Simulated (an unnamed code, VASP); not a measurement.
**Al36B36O107 (V_O hop (2.7 A)): VASP beside the unnamed code**

Aim: how closely do two programs agree when they are given the same cell, functional and k mesh? Of the first pair: The structure shown is the start of the unnamed-code relaxation below; VASP solves that cell, so the two are compared at the walk's first step.

Method: plane waves, with VASP 6.6.1 beside it; PBEsol, in the unnamed code.

## Step 1: The starting structure

The cell holds 179 atoms: 36 Al, 36 B and 107 O. Its edges and angles: a = 13.426 Å, b = 13.426 Å, c = 10.516 Å, α = 64.8°, β = 64.8°, γ = 60.0°. It derives from AlBO3 (AlBO3 (R-3c)). Nearest the centre at fractional (0.635, 0.365, 0.625): O154 at 1.35 Å, Al31 at 1.41 Å, B68 at 1.96 Å, O129 at 2.15 Å, Al20 at 2.23 Å, O117 at 2.32 Å, O128 at 2.37 Å, O161 at 2.41 Å. The cell carries charge +2.

## Step 2: unnamed code: relaxation, PBEsol

The unnamed code runs on its default PAW (the set named soft_2) files.

The two programs are compared at the cell with which this relaxation starts, whose forces are those of its first step.

Input file input.yaml:

```yaml
crystal:
  lattice:
    - [-6.7129563, 11.62718138, 0.0]
    - [-13.4259126, 0.0, 0.0]
    - [-4.4753042, 2.58381808, 9.15826512]
  atoms:
    - { symbol: Al, position: [0.0, 0.0, 0.0] }
    - { symbol: Al, position: [0.16666667, 0.16666667, 0.25] }
[... 4 atom lines left out ...]
    - { symbol: O, position: [0.31375442, 0.18624558, 0.125] }
[... 8 atom lines left out ...]
    - { symbol: O, position: [0.25, 0.01957891, 0.875] }
    - { symbol: O, position: [0.31375442, 0.18624558, 0.625] }
    - { symbol: O, position: [0.18624558, 0.08333333, 0.625] }
[... 1 atom line left out ...]
    - { symbol: O, position: [0.01957891, 0.14708775, 0.875] }
[... 2 atom lines left out ...]
    - { symbol: B, position: [0.25, 0.58333333, 0.375] }
[... 4 atom lines left out ...]
    - { symbol: O, position: [0.18624558, 0.41666667, 0.125] }
    - { symbol: O, position: [0.08333333, 0.64708775, 0.125] }
    - { symbol: O, position: [0.01957891, 0.48042109, 0.375] }
    - { symbol: Al, position: [0.0, 0.33333333, 0.5] }
[... 3 atom lines left out ...]
    - { symbol: O, position: [0.14708775, 0.58333333, 0.875] }
[... 13 atom lines left out ...]
    - { symbol: O, position: [0.08333333, 0.98042109, 0.125] }
[... 1 atom line left out ...]
    - { symbol: Al, position: [0.0, 0.66666667, 0.5] }
[... 1 atom line left out ...]
    - { symbol: B, position: [0.25, 0.91666667, 0.875] }
[... 1 atom line left out ...]
    - { symbol: O, position: [0.14708775, 0.91666667, 0.875] }
    - { symbol: O, position: [0.25, 0.68624558, 0.875] }
[... 3 atom lines left out ...]
    - { symbol: O, position: [0.01957891, 0.81375442, 0.875] }
    - { symbol: Al, position: [0.33333333, 0.0, 0.0] }
[... 2 atom lines left out ...]
    - { symbol: B, position: [0.41666667, 0.08333333, 0.125] }
[... 3 atom lines left out ...]
    - { symbol: O, position: [0.51957891, 0.08333333, 0.125] }
[... 24 atom lines left out ...]
    - { symbol: B, position: [0.58333333, 0.58333333, 0.875] }
[... 21 atom lines left out ...]
    - { symbol: O, position: [0.58333333, 0.68624558, 0.875] }
    - { symbol: O, position: [0.64708775, 0.85291225, 0.625] }
    - { symbol: O, position: [0.51957891, 0.75, 0.625] }
[... 1 atom line left out ...]
    - { symbol: O, position: [0.35291225, 0.81375442, 0.875] }
[... 1 atom line left out ...]
    - { symbol: Al, position: [0.83333333, 0.16666667, 0.25] }
    - { symbol: B, position: [0.91666667, 0.25, 0.375] }
[... 4 atom lines left out ...]
    - { symbol: O, position: [0.85291225, 0.08333333, 0.125] }
    - { symbol: O, position: [0.75, 0.31375442, 0.125] }
    - { symbol: O, position: [0.68624558, 0.14708775, 0.375] }
    - { symbol: Al, position: [0.66666667, 0.0, 0.5] }
    - { symbol: Al, position: [0.83333333, 0.16666667, 0.75] }
[... 1 atom line left out ...]
    - { symbol: B, position: [0.75, 0.08333333, 0.625] }
[... 10 atom lines left out ...]
    - { symbol: O, position: [0.81375442, 0.58333333, 0.375] }
[... 4 atom lines left out ...]
    - { symbol: O, position: [0.68624558, 0.48042109, 0.375] }
    - { symbol: Al, position: [0.66666667, 0.33333333, 0.5] }
[... 1 atom line left out ...]
    - { symbol: B, position: [0.91666667, 0.58333333, 0.875] }
    - { symbol: B, position: [0.75, 0.41666667, 0.625] }
    - { symbol: O, position: [0.81375442, 0.58333333, 0.875] }
    - { symbol: O, position: [0.91666667, 0.35291225, 0.875] }
    - { symbol: O, position: [0.98042109, 0.51957891, 0.625] }
    - { symbol: O, position: [0.85291225, 0.41666667, 0.625] }
[... 3 atom lines left out ...]
    - { symbol: Al, position: [0.83333333, 0.83333333, 0.25] }
[... 3 atom lines left out ...]
    - { symbol: O, position: [0.91666667, 0.68624558, 0.375] }
[... 1 atom line left out ...]
    - { symbol: O, position: [0.85291225, 0.75, 0.125] }
[... 11 atom lines left out ...]
    - { symbol: O, position: [0.68624558, 0.81375442, 0.875] }
total_charge: 2
basis:
  ecutwfc: 420
  xc_grid: 2
hamiltonian:
  xc: pbesol
kpoints:
  mp_grid: { grid: [1, 1, 1], shift: [0.25, 0.25, 0.25] }
scf:
  occupations: { method: fixed }
  max_iter: 150
output:
  forces: true
relax:
  f_tol: 0.02
  max_steps: 70
  random_displacement: { amplitude: 0.03, seed: 9000 }
```

On the command line:

```console
dft run input.yaml --threads 32 --pin off --max-ram 84787MiB --backend cuda --events-out ev --progress --plain --runs-dir out --max-vram 78GiB
```

Numbers of over 12 decimals in the logs are rounded to 6 here.

The log of the run:

```text
The last accepted step is kept in <dir> (removed where the run ends without a failure and the disk answers)
Engine: dft, aarch64-unknown-linux-gnu
Pseudopotentials: kind: paw
Pseudopotential: Al, paw, valence charge 3, recommended cutoff 420 eV (normal), Al.paw
Pseudopotential: B, paw, valence charge 3, recommended cutoff 420 eV (normal), B.paw
Pseudopotential: O, paw, valence charge 6, recommended cutoff 420 eV (normal), O.paw
Functional definition: PBEsol
  exchange = pbesol_x
  correlation = pbesol_c
[...]
Crystal: 179 atoms, lattice volume = 1429.656 Å³
Basis set: ecut = 420 eV, 27991 PW (Γ), exchange–correlation on 180×180×144 points (8 copies of the dense FFT grid, shifted against one another)
Bands: 607, of which v1, the nominal top of the filled ones, is band 428 counted from 1 (427 counted from 0)
Symmetry: 1 space group operations
k-points: 1
Non-local potential: Al, projectors of the file, l = 0: 2, l = 1: 2, l = 2: 1
Non-local potential: B, projectors of the file, l = 0: 2, l = 1: 2, l = 2: 1
Non-local potential: O, projectors of the file, l = 0: 2, l = 1: 2, l = 2: 1
PAW form: soft (Blöchl's): semilocal exchange-correlation on the pseudo side does not see the compensation charge
PAW frozen core: Al, regenerated for the run's functional, and the local potential with it (the file was generated under x = pbe(κ = 0.804, μ = 0.219515), c = pbe(β = 0.066725))
PAW frozen core: B, regenerated for the run's functional, and the local potential with it (the file was generated under x = pbe(κ = 0.804, μ = 0.219515), c = pbe(β = 0.066725))
PAW frozen core: O, regenerated for the run's functional, and the local potential with it (the file was generated under x = pbe(κ = 0.804, μ = 0.219515), c = pbe(β = 0.066725))
PAW one-centre angular grid: Al, 110 points (default); XC on 64 Gauss nodes
PAW one-centre angular grid: B, 110 points (default); XC on 64 Gauss nodes
PAW one-centre angular grid: O, 110 points (default); XC on 64 Gauss nodes
Initial density: superposition of atomic densities (neutral atoms scaled as one to the charged cell's electrons: chi_scale 0, normalization atom), corrected by the library's trained network
Initial wavefunctions: pseudopotential atomic-orbital guess
[...]
Functional: x = pbesol(κ = 0.804, μ = 0.123457), c = pbesol(β = 0.046)
SCF iter   1: F=—  HF=-84626.739387 eV  |F-HF|=—  |Δ(HF+E_count)|=         —  Δρ=1.40e-2  dr2=8.21e0  ethr=1.77e-3  ⟨swp⟩=5.0  Hψ=1888  notcnv=0  defer=177
preconditioner: auto → Resta (q_TF=auto, 2.505 Å⁻¹)  ε∞=3.6  [insulator: Δε(μ)=1.645 eV  Ē_g=17.759 eV  n_scr=384 (ndim 8)  ℏωp=28.7 eV  f_vac=0.000  ε∞_Penn≈3.6]
SCF iter   2: F=—  HF=-84624.675732 eV  |F-HF|=—  |Δ(HF+E_count)|=    2.06e0  Δρ=5.41e-3  dr2=1.16e0  ethr=9.59e-4  ⟨swp⟩=3.0  Hψ=941  notcnv=0  defer=177
SCF iter   3: F=—  HF=-84625.413717 eV  |F-HF|=—  |Δ(HF+E_count)|=   7.38e-1  Δρ=1.41e-2  dr2=9.21e0  ethr=1.36e-4  ⟨swp⟩=3.0  Hψ=863  notcnv=0  defer=133  recentre
automatic band count: iteration 3 solves 563 bands in place of 607: the levels show a gap, and the empty bands left out lie too high to hold charge; the band table lists the bands solved (type scf.n_extra_bands for more)
[...]
automatic band count: iteration 5 solves 607 bands in place of 563: the levels no longer show a gap clear of their residuals, so the SCF keeps every band
[...]
SCF 1 converged in 25 iterations: F = -84624.527297 eV  dr2 = 7.00e-6
  greatest PAW one-centre occupation: 0.865 electrons in one spin orbital (limit 2), on the O atom at site 36 (counted from 0), in its partial waves of l = 0
relax step   1: F+E_penalty+E_count = -84624.52729719 eV  Δ(F+E_penalty+E_count) = +0.000e0 eV  max|allowed force component| = 3.421e0 eV/Å  Δτ_max = 0.0000 Å  (25 SCF iters, dr2 threshold 1.00e-5 eV, accepted)
[...]
relax step   3: F+E_penalty+E_count = -84629.26728067 eV  Δ(F+E_penalty+E_count) = -2.019e0 eV  max|allowed force component| = 1.901e0 eV/Å  Δτ_max = 0.1994 Å  (6 SCF iters, dr2 threshold 1.00e-4 eV, accepted)
[...]
relax step   6: F+E_penalty+E_count = -84629.84841592 eV  Δ(F+E_penalty+E_count) = -1.229e-1 eV  max|allowed force component| = 3.357e-1 eV/Å  Δτ_max = 0.0610 Å  (5 SCF iters, dr2 threshold 1.00e-4 eV, accepted)
[...]
relax step   9: F+E_penalty+E_count = -84629.87812136 eV  Δ(F+E_penalty+E_count) = -1.176e-2 eV  max|allowed force component| = 3.066e-1 eV/Å  Δτ_max = 0.0392 Å  (5 SCF iters, dr2 threshold 4.17e-6 eV, accepted)
[...]
relax step  12: F+E_penalty+E_count = -84630.43029574 eV  Δ(F+E_penalty+E_count) = -1.772e-1 eV  max|allowed force component| = 1.759e0 eV/Å  Δτ_max = 0.1925 Å  (5 SCF iters, dr2 threshold 1.00e-4 eV, accepted)
[...]
relax step  15: F+E_penalty+E_count = -84630.50292713 eV  Δ(F+E_penalty+E_count) = -5.546e-3 eV  max|allowed force component| = 2.074e-2 eV/Å  Δτ_max = 0.0094 Å  (5 SCF iters, dr2 threshold 8.43e-6 eV, accepted)
[...]
SCF converged after 5 iterations
[...]
- { symbol: B, position: [0.924795, 0.247967, 0.367041] }
    - { symbol: B, position: [0.751025, 0.083467, 0.122456] }
    - { symbol: O, position: [0.823736, 0.245806, 0.363865] }
    - { symbol: O, position: [0.918289, 0.019384, 0.372456] }
    - { symbol: O, position: [0.983231, 0.186125, 0.120629] }
    - { symbol: O, position: [0.854370, 0.083305, 0.121471] }
    - { symbol: O, position: [0.751598, 0.313872, 0.123730] }
    - { symbol: O, position: [0.688721, 0.146263, 0.372621] }
    - { symbol: Al, position: [0.667935, -0.00119148, 0.498540] }
    - { symbol: Al, position: [0.834315, 0.166243, 0.748678] }
    - { symbol: B, position: [0.917078, 0.250586, 0.872299] }
    - { symbol: B, position: [0.751308, 0.083899, 0.622401] }
    - { symbol: O, position: [0.813552, 0.251243, 0.872447] }
    - { symbol: O, position: [0.917159, 0.020271, 0.872994] }
    - { symbol: O, position: [0.980164, 0.186984, 0.622069] }
    - { symbol: O, position: [0.853541, 0.085511, 0.621013] }
    - { symbol: O, position: [0.744201, 0.315126, 0.620941] }
    - { symbol: O, position: [0.685833, 0.149640, 0.872079] }
    - { symbol: Al, position: [0.668296, 0.333016, 0.0014063] }
    - { symbol: Al, position: [0.835247, 0.500303, 0.248289] }
    - { symbol: B, position: [0.916241, 0.582920, 0.374769] }
    - { symbol: B, position: [0.750717, 0.417140, 0.124332] }
    - { symbol: O, position: [0.813253, 0.582127, 0.375866] }
    - { symbol: O, position: [0.919496, 0.351625, 0.370927] }
    - { symbol: O, position: [0.982159, 0.519090, 0.124505] }
    - { symbol: O, position: [0.853889, 0.417155, 0.123854] }
    - { symbol: O, position: [0.750431, 0.646765, 0.126473] }
    - { symbol: O, position: [0.687667, 0.476537, 0.378144] }
    - { symbol: Al, position: [0.686291, 0.322302, 0.479720] }
    - { symbol: Al, position: [0.832518, 0.500254, 0.749170] }
    - { symbol: B, position: [0.912537, 0.585132, 0.877538] }
    - { symbol: B, position: [0.745658, 0.416602, 0.624535] }
    - { symbol: O, position: [0.811390, 0.584109, 0.876421] }
    - { symbol: O, position: [0.917085, 0.353477, 0.872726] }
    - { symbol: O, position: [0.979211, 0.520065, 0.624342] }
    - { symbol: O, position: [0.848477, 0.416725, 0.623907] }
    - { symbol: O, position: [0.748560, 0.646555, 0.625898] }
    - { symbol: O, position: [0.685224, 0.481776, 0.876709] }
    - { symbol: Al, position: [0.666296, 0.667775, 0.00305393] }
    - { symbol: Al, position: [0.833350, 0.833818, 0.249362] }
    - { symbol: B, position: [0.917433, 0.916585, 0.373627] }
    - { symbol: B, position: [0.749851, 0.750286, 0.125981] }
[...]
- { symbol: O, position: [0.750384, 0.980744, 0.123505] }
    - { symbol: O, position: [0.686622, 0.813032, 0.375325] }
    - { symbol: Al, position: [0.666336, 0.667061, 0.500077] }
    - { symbol: Al, position: [0.832600, 0.834313, 0.749353] }
    - { symbol: B, position: [0.916962, 0.917290, 0.873626] }
    - { symbol: B, position: [0.748778, 0.749814, 0.625728] }
    - { symbol: O, position: [0.813799, 0.917881, 0.873484] }
    - { symbol: O, position: [0.916142, 0.686804, 0.875055] }
    - { symbol: O, position: [0.979237, 0.856141, 0.623672] }
    - { symbol: O, position: [0.851646, 0.750277, 0.624958] }
    - { symbol: O, position: [0.749563, 0.981693, 0.624089] }
    - { symbol: O, position: [0.686425, 0.814467, 0.876081] }
```

Elapsed: 20 s, on 1 × NVIDIA GB200 (shared by up to 2 runs) with 32 threads of Arm Neoverse V2, shared host; peak memory 1.4 GiB.

## Step 3: VASP: single point, PBEsol, start cell, pair 1

The same cell, functional and mesh now go to VASP, with its own data sets.

Lines of VASP's logs that name or quote its potential files are left out.

Input file INCAR:

```
SYSTEM = Al36B36O107
PREC = Accurate
ENCUT = 520
EDIFF = 1E-06
NELM = 120
ISMEAR = 0
SIGMA = 0.01
LREAL = Auto
ALGO = Normal
GGA = PS
NELECT = 856
NBANDS = 553
LORBIT = 11
LWAVE = .FALSE.
LCHARG = .FALSE.
ISIF = 2
ISYM = 0
LASPH = .TRUE.
GGA_COMPAT = .FALSE.
EFERMI = MIDGAP
```

Input file POSCAR:

```
Al36B36O107
1.0
   -6.7129563004     11.6271813813      0.0000000000
  -13.4259126008      0.0000000000      0.0000000000
   -4.4753042003      2.5838180847      9.1582651187
Al B O
36 36 107
Direct
    0.0001160564      0.0001791726      0.9970011788
    0.1666163723      0.1658645559      0.2531529684
[... 4 atom lines left out ...]
    0.9997586715      0.3316048639      0.5029781231
[... 8 atom lines left out ...]
    0.5001617685      0.1681812881      0.7512771153
    0.3311505874      0.3331519839      0.0024351774
    0.5014210244      0.5014660004      0.2490708634
[... 1 atom line left out ...]
    0.5017094484      0.5009908348      0.7474524827
[... 2 atom lines left out ...]
    0.3353183837      0.6670475009      0.4973362248
[... 4 atom lines left out ...]
    0.8327747885      0.1687859476      0.7474320640
    0.6673933525      0.3330714190      0.9970015063
    0.8351096252      0.5011419472      0.2486931717
    0.6674446840      0.3312464310      0.4989208044
[... 3 atom lines left out ...]
    0.6664668806      0.6649506901      0.4990919067
[... 13 atom lines left out ...]
    0.5829867345      0.2505271345      0.3776943510
[... 1 atom line left out ...]
    0.5856961211      0.2488790329      0.8756529644
[... 1 atom line left out ...]
    0.5831772465      0.5809934592      0.3757092588
[... 1 atom line left out ...]
    0.5853722319      0.5816328917      0.8732882152
    0.4191090217      0.4161434848      0.6228895895
[... 3 atom lines left out ...]
    0.4189066160      0.7504762658      0.6233514673
    0.9179066111      0.2473735195      0.3762673340
[... 2 atom lines left out ...]
    0.7525889929      0.0829250977      0.6235544534
[... 3 atom lines left out ...]
    0.7488845994      0.4158499046      0.6238956752
[... 24 atom lines left out ...]
    0.3159267723      0.5178211822      0.6234766002
[... 21 atom lines left out ...]
    0.4822406330      0.2491634770      0.8723759245
    0.5808989331      0.0212395548      0.8745545031
    0.6457719067      0.1876182615      0.6226908619
[... 1 atom line left out ...]
    0.4171434108      0.3127142103      0.6226780865
[... 1 atom line left out ...]
    0.4814288271      0.5835948083      0.3768437532
    0.5817203349      0.3523689296      0.3780049993
[... 4 atom lines left out ...]
    0.4825540693      0.5810572846      0.8746329022
    0.5851210893      0.3538582447      0.8744737018
    0.6467354969      0.5201608704      0.6220941331
    0.4182111201      0.6449550156      0.6268388091
    0.3529386619      0.4812183078      0.8772483539
[... 1 atom line left out ...]
    0.5840831509      0.6875057068      0.3759781962
[... 10 atom lines left out ...]
    0.8133729814      0.2525926480      0.3737812736
[... 4 atom lines left out ...]
    0.6885936187      0.1469286120      0.3727457063
    0.8129524481      0.2491637160      0.8782671058
[... 1 atom line left out ...]
    0.9823498086      0.1854632959      0.6223958278
    0.8518760192      0.0856116530      0.6228313907
    0.7515833252      0.3128591576      0.6223465827
    0.6868152464      0.1481745044      0.8717577944
    0.8151866419      0.5833729485      0.3765110482
    0.9182138818      0.3514262095      0.3728724770
[... 3 atom lines left out ...]
    0.6841350349      0.4800588168      0.3752376630
[... 3 atom lines left out ...]
    0.8530319846      0.4161310950      0.6224325160
[... 1 atom line left out ...]
    0.6859175796      0.4787551825      0.8741539905
[... 11 atom lines left out ...]
    0.6838783837      0.8137057594      0.8770447127
```

Input file KPOINTS:

```
Points of the shifted mesh
1
Reciprocal
 0.2500000000  0.2500000000  0.2500000000 1
```

Potentials, in the order of the species: Al, B and O (PBE family, release 64).

On the command line:

```console
export OMP_NUM_THREADS=3
mpirun -np 1 vasp_std
```

The log of the run:

```text
[banner, memory and clock lines left out]
running    1 mpi-ranks, on    1 nodes
[...]
Offloading initialized ...    1 GPUs detected
[...]
|                                                                             |
|               ----> ADVICE to this user running VASP <----                  |
|                                                                             |
|     You enforced a specific xc type in the INCAR file but a different       |
|     [... a line on the potential file left out ...]
|     I HOPE YOU KNOW WHAT YOU ARE DOING!                                     |
|                                                                             |

 LDA part: xc-table for (Slater+PW92), standard interpolation
 POSCAR, INCAR and KPOINTS ok, starting setup
[...]
entering main loop
       N       E                     dE             d eps       ncg     rms          rms(c)
DAV:   1     0.465301732954E+04    0.46530E+04   -0.46868E+05  1106   0.150E+03
DAV:   2    -0.123315025884E+04   -0.58862E+04   -0.56806E+04  1291   0.340E+02
DAV:   3    -0.157886455716E+04   -0.34571E+03   -0.34304E+03  1300   0.841E+01
DAV:   4    -0.158309727397E+04   -0.42327E+01   -0.42198E+01  1292   0.101E+01
DAV:   5    -0.158315945528E+04   -0.62181E-01   -0.62109E-01  1308   0.113E+00BRMIX: very serious problems
 the old and the new charge density differ
 old charge density:   858.00000 new  856.00000
    0.702E+01
DAV:   6    -0.146473979942E+04    0.11842E+03   -0.44226E+02  1244   0.281E+01    0.268E+01
DAV:   7    -0.146237385424E+04    0.23659E+01   -0.17883E+01  1276   0.591E+00    0.160E+01
DAV:   8    -0.146282655000E+04   -0.45270E+00   -0.91503E+00  1516   0.561E+00    0.868E+00
DAV:   9    -0.146193482307E+04    0.89173E+00   -0.18357E+00  1212   0.237E+00    0.441E+00
[...]
DAV:  30    -0.146114874564E+04    0.69717E-06   -0.22040E-05  1100   0.443E-03    0.234E-02
DAV:  31    -0.146114874334E+04    0.22982E-05   -0.61027E-06   700   0.175E-03    0.106E-02
DAV:  32    -0.146114874321E+04    0.13553E-06   -0.99318E-07   612   0.144E-03
   1 F= -.14611487E+04 E0= -.14611474E+04  d E =-.264995E-02
```

From OUTCAR (step 3):

```text
  FREE ENERGIE OF THE ION-ELECTRON SYSTEM (eV)
  ---------------------------------------------------
  free  energy   TOTEN  =     -1461.1487432070 eV

  energy  without entropy=    -1461.1460932615  energy(sigma->0) =    -1461.14741823
```

The run ends at a pressure of -1.46 GPa, with forces up to 4.1 eV/Å.

## Step 4: Differences

Known differences besides the potentials themselves: fixed occupations in the unnamed code, narrow Gaussian smearing in VASP; the cutoff is 420 eV in the unnamed code and 520 eV in VASP (PREC = Accurate, projectors in real space); the unnamed code makes its cores anew for this functional, VASP keeps those of its PBE data sets. Total energies have different zeros and are not compared.

Forces on 7 of the 179 atoms, those with the largest forces and the largest differences (eV/Å; atoms numbered as in POSCAR):

```tsv
atom	unnamed code x, y, z	VASP x, y, z
Al20	-2.058, -0.227, 2.258	-2.024, -0.237, 2.252
Al31	0.880, 1.950, -1.858	0.872, 1.915, -1.838
B53	-3.033, 0.810, -0.329	-3.041, 0.803, -0.332
B56	2.598, -3.421, 0.149	2.510, -3.243, 0.144
B69	-1.617, -2.093, -0.216	-1.629, -2.101, -0.218
O93	-0.154, 2.408, -0.358	-0.210, 2.276, -0.351
O119	-2.680, 1.223, 0.470	-2.560, 1.201, 0.470
```

The forces differ by 42 meV/Å r.m.s., which is 6.1 % of the r.m.s. force of 0.698 eV/Å (both taken over all components). The cell carries a charge of +2 e against a uniform background, so its pressure also hangs on how the neutralising background is counted, and in a defect's cell a gap may be the spacing between its levels.

## Step 5: unnamed code: relaxation, PBEsol

This run makes the geometry at which the two programs are then compared.

The structure compared here is the end of the unnamed-code relaxation.

This is the run of step 2 again, met here at its other cell.

[end of part 1 of 2]

[Lines on the potential files, build, host, timing and source positions are cut from VASP's logs without a mark.]

[Logs are printed without paths, hosts, clocks, repeated set-up lines and the standing remarks that a program may print on its own settings, such as how far it seeks lower states.]

[Hosts, paths, dates, database ids (printed as entryN), source tags and the programs' standing remarks are cut or masked in the printed files.]

[VASP runs that did not converge can be left out without a line of their own.]
